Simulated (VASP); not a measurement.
# Lu3AlN in VASP: further runs, part 2 of 2

VASP 6.6.1. The steps go on from the part before.

### Step 3. Single point, PBEsol

This run uses another cell than the first one, of 18.73 Å³/atom.

INCAR

```
SYSTEM = Lu3AlN
  PREC = Accurate
  ENCUT = 520
  EDIFF = 1E-7
  ISMEAR = -1
  SIGMA = 0.05
  LREAL = .FALSE.
  LASPH = .TRUE.
  NELM = 80
  ALGO = Normal
  ISIF = 2
  LWAVE = .FALSE.
  LCHARG = .FALSE.
  GGA = PS
  NBANDS = 50
```

KPOINTS

```
regular mesh
0
G
  8 8 8
  0 0 0
```

POSCAR

```
Lu3AlN
1.0
    4.5110772000      0.0000000000      0.0000000000
    0.0000000000      4.5110772000      0.0000000000
    0.0000000000      0.0000000000      4.6031400000
Lu Al N
3 1 1
Direct
    0.5000000000      0.5000000000      0.0000000000
    0.5000000000      0.0000000000      0.5000000000
    0.0000000000      0.5000000000      0.5000000000
    0.0000000000      0.0000000000      0.0000000000
    0.5000000000      0.5000000000      0.5000000000
```

Potentials or basis: VASP PAW PBE potentials, release 64 (Lu, Al, N).

The run is started by

```sh
$ cat potpaw_PBE.64/Lu/POTCAR potpaw_PBE.64/Al/POTCAR potpaw_PBE.64/N/POTCAR > POTCAR
$ mpirun -np 1 vasp_std > vasp.out
```

It took 6.8 min on 1 thread of Oxide Virtual Turin-like, shared host; peak memory 0.38 GiB.

The run converged. Its results:

```yaml
Free_energy: -32.4493 eV
Pressure: 3.1 GPa
Band_gap_on_the_k_mesh: zero (an odd number of electrons rules out a gap without spin polarisation)
```

Stress tensor (GPa, compression positive):
```
4.46 0.00 0.00
0.00 4.46 0.00
0.00 0.00 0.46
```

Levels at points of the mesh, in eV from the Fermi level:
| k point | band 39 | band 40 | band 41 | band 42 | band 43 | band 44 |
| --- | --- | --- | --- | --- | --- | --- |
| (0.00, 0.00, 0.00) | -1.64 | -1.54 | -0.87 | -0.87 | -0.82 | 1.17 |
| (0.50, 0.00, 0.00) | -2.88 | -1.15 | -0.99 | -0.18 | 0.23 | 2.05 |
| (0.50, 0.50, 0.00) | -2.32 | -2.32 | -1.38 | 0.80 | 1.30 | 1.30 |
| (0.00, 0.00, 0.50) | -2.81 | -1.00 | -1.00 | -0.21 | 0.19 | 1.79 |
| (0.50, 0.00, 0.50) | -2.36 | -2.34 | -1.26 | 0.72 | 1.41 | 1.42 |
| (0.50, 0.50, 0.50) | -0.97 | -0.97 | -0.94 | 0.15 | 0.15 | 0.38 |

Caveat: the cell stands under pressure; the PAW data sets were made with another functional, which shifts forces and pressure a little; spin-orbit coupling is left out, which moves the levels of the heavy elements.

### Step 4. Single point, PBEsol

This run uses another cell than the first one, of 19.12 Å³/atom.

INCAR

```
ALGO     = Normal         # electronic algorithm
EDIFF    = 1E-6           # SCF threshold, eV
ENCUT    = 520            # plane-wave cutoff, eV
GGA      = PS             # functional
ISIF     = 2              # what is computed and relaxed
ISMEAR   = -1             # smearing method
LASPH    = T              # aspherical terms in the spheres
LCHARG   = T              # write CHGCAR
LELF     = T              # ELF
LREAL    = F              # projectors in reciprocal space
LVHAR    = T            
LWAVE    = F              # write WAVECAR
NBANDS   = 50             # bands
NELM     = 80             # most SCF steps
PREC     = Accurate       # precision mode
SIGMA    = 0.05           # smearing width, eV
```

KPOINTS

```
k-points
0
Gamma
  8 8 8
```

Changes to POSCAR since step 3:

```diff
@@ -2,4 +2,4 @@
 1.0
-    4.5110772000      0.0000000000      0.0000000000
-    0.0000000000      4.5110772000      0.0000000000
+    4.5571086000      0.0000000000      0.0000000000
+    0.0000000000      4.5571086000      0.0000000000
     0.0000000000      0.0000000000      4.6031400000
```

Potentials or basis: VASP PAW PBE potentials, release 64 (Lu, Al, N).

The run is started by

```sh
$ cat potpaw_PBE.64/Lu/POTCAR potpaw_PBE.64/Al/POTCAR potpaw_PBE.64/N/POTCAR > POTCAR
$ mpirun -np 1 vasp_std > vasp.out
```

OUTCAR:

```text
EDIFF = 1E-6
   ENCUT = 520
   GGA = PS
   ISIF = 2
   ISMEAR = -1
   LASPH = T
   LREAL = F
   NELM = 80
   PREC = Accurate

 ion  position               nearest neighbor table
   1  0.500  0.500  0.000-   5 2.30   5 2.30   4 3.22   4 3.22   4 3.22   4 3.22   2 3.24   2 3.24
                             3 3.24   2 3.24   3 3.24   2 3.24   3 3.24   3 3.24
   2  0.500  0.000  0.500-   5 2.28   5 2.28   3 3.22   3 3.22   3 3.22   3 3.22   1 3.24   4 3.24
                             1 3.24   1 3.24   1 3.24   4 3.24   4 3.24   4 3.24
   3  0.000  0.500  0.500-   5 2.28   5 2.28   2 3.22   2 3.22   2 3.22   2 3.22   4 3.24   4 3.24
                             4 3.24   1 3.24   1 3.24   1 3.24   1 3.24   4 3.24
   4  0.000  0.000  0.000-   1 3.22   1 3.22   1 3.22   1 3.22   3 3.24   2 3.24   3 3.24   3 3.24
                             3 3.24   2 3.24   2 3.24   2 3.24
   5  0.500  0.500  0.500-   2 2.28   3 2.28   2 2.28   3 2.28   1 2.30   1 2.30

  LATTYP: Found a simple tetragonal cell.
 ALAT       =     4.5571086000
 C/A-ratio  =     1.0101010101

  Lattice vectors:

 A1 = (   4.5571086000,   0.0000000000,   0.0000000000)
 A2 = (   0.0000000000,   4.5571086000,   0.0000000000)
[... 185 lines left out ...]
 cond. band min:       4.0729948699   @ k =   0.1250   0.0000   0.5000
 fundamental gap:      0.0432625255
 Fermi energy:         4.0503962581

 k-point     1 :       0.0000    0.0000    0.0000
  band No.  band energies     occupation
      1     -51.9678      2.00000
      2     -51.8971      2.00000
      3     -51.8770      2.00000
      4     -23.0369      2.00000
      5     -23.0305      2.00000
      6     -23.0305      2.00000
[... 1261 lines left out ...]
     49       7.8172      0.00000
     50       8.4320      0.00000

 [... further k-points ...]

------------------------ aborting loop because EDIFF is reached ----------------------------------------

  FORCE on cell =-STRESS in cart. coord.  units (eV):
  Direction    XX          YY          ZZ          XY          YZ          ZX
  --------------------------------------------------------------------------------------
  -------------------------------------------------------------------------------------
  Total        0.8639345      0.8639345     -0.2455154      0.0000000      0.0000000     -0.0000000
  in kB       14.4796638     14.4796638     -4.1148726      0.0000000      0.0000000     -0.0000000
  external PRESSURE =       8.2814850 kB  Pullay stress =       0.0000000 kB

 VOLUME and BASIS-vectors are now :
 -----------------------------------------------------------------------------
  energy-cutoff  :      520.00
  volume of cell :       95.59
      direct lattice vectors                 reciprocal lattice vectors
     4.557108600  0.000000000  0.000000000     0.219437386  0.000000000  0.000000000
     0.000000000  4.557108600  0.000000000     0.000000000  0.219437386  0.000000000
     0.000000000  0.000000000  4.603140000     0.000000000  0.000000000  0.217243012

 POSITION                                       TOTAL-FORCE (eV/Angst)
 -----------------------------------------------------------------------------------
      2.27855      2.27855      0.00000         0.000000      0.000000      0.000000
      2.27855      0.00000      2.30157         0.000000      0.000000      0.000000
      0.00000      2.27855      2.30157         0.000000      0.000000      0.000000
      0.00000      0.00000      0.00000         0.000000      0.000000      0.000000
      2.27855      2.27855      2.30157         0.000000      0.000000      0.000000
 -----------------------------------------------------------------------------------
    total drift:                                0.000000      0.000000      0.000000

  FREE ENERGIE OF THE ION-ELECTRON SYSTEM (eV)
  ---------------------------------------------------
  free  energy   TOTEN  =       -32.4852782681 eV

  energy  without entropy=      -32.4686485212  energy(sigma->0) =      -32.47696339
```

It took 7 min on 1 thread of Oxide Virtual Turin-like, shared host; peak memory 0.38 GiB.

What came out:

```yaml
Free_energy: -32.4853 eV
Pressure: 0.8 GPa
Band_gap_on_the_k_mesh: zero (an odd number of electrons rules out a gap without spin polarisation)
```

Levels at points of the mesh, in eV from the Fermi level:
| k point | band 39 | band 40 | band 41 | band 42 | band 43 | band 44 |
| --- | --- | --- | --- | --- | --- | --- |
| (0.00, 0.00, 0.00) | -1.59 | -1.54 | -0.84 | -0.84 | -0.81 | 1.17 |
| (0.50, 0.00, 0.00) | -2.94 | -1.10 | -1.02 | -0.17 | 0.21 | 1.95 |
| (0.50, 0.50, 0.00) | -2.32 | -2.32 | -1.32 | 0.69 | 1.30 | 1.30 |
| (0.00, 0.00, 0.50) | -2.90 | -1.02 | -1.02 | -0.19 | 0.19 | 1.83 |
| (0.50, 0.00, 0.50) | -2.34 | -2.33 | -1.26 | 0.65 | 1.35 | 1.36 |
| (0.50, 0.50, 0.50) | -1.01 | -1.01 | -0.99 | 0.17 | 0.17 | 0.28 |

Caveat: the PAW data sets were made with another functional, which shifts forces and pressure a little; spin-orbit coupling is left out, which moves the levels of the heavy elements.

### Step 5. Overview

| cell | gap on the mesh (eV) | pressure (GPa) |
| --- | --- | --- |
| a = 4.603 Å, 5 atoms | none | -1.3 |
| a = 4.511, b = 4.511, c = 4.603 Å, 5 atoms | none | 3.1 |
| a = 4.557, b = 4.557, c = 4.603 Å, 5 atoms | none | 0.8 |

Alike in all rows: task single point; level PBEsol; potentials or basis VASP PAW PBE potentials, release 64 (Lu, Al, N); no spin polarisation; k mesh 8 × 8 × 8; cutoff (eV) 520; smearing fermi-dirac 0.05 eV.

Caveats: the PAW data sets were made with another functional, which shifts forces and pressure a little; spin-orbit coupling is left out, which moves the levels of the heavy elements; the cell stands under pressure (at least some runs).

Total energies depend on the potentials used, so only differences within one code and one set of settings carry meaning.

The gap in the log of VASP goes by the Fermi energy; the results here count the filled bands.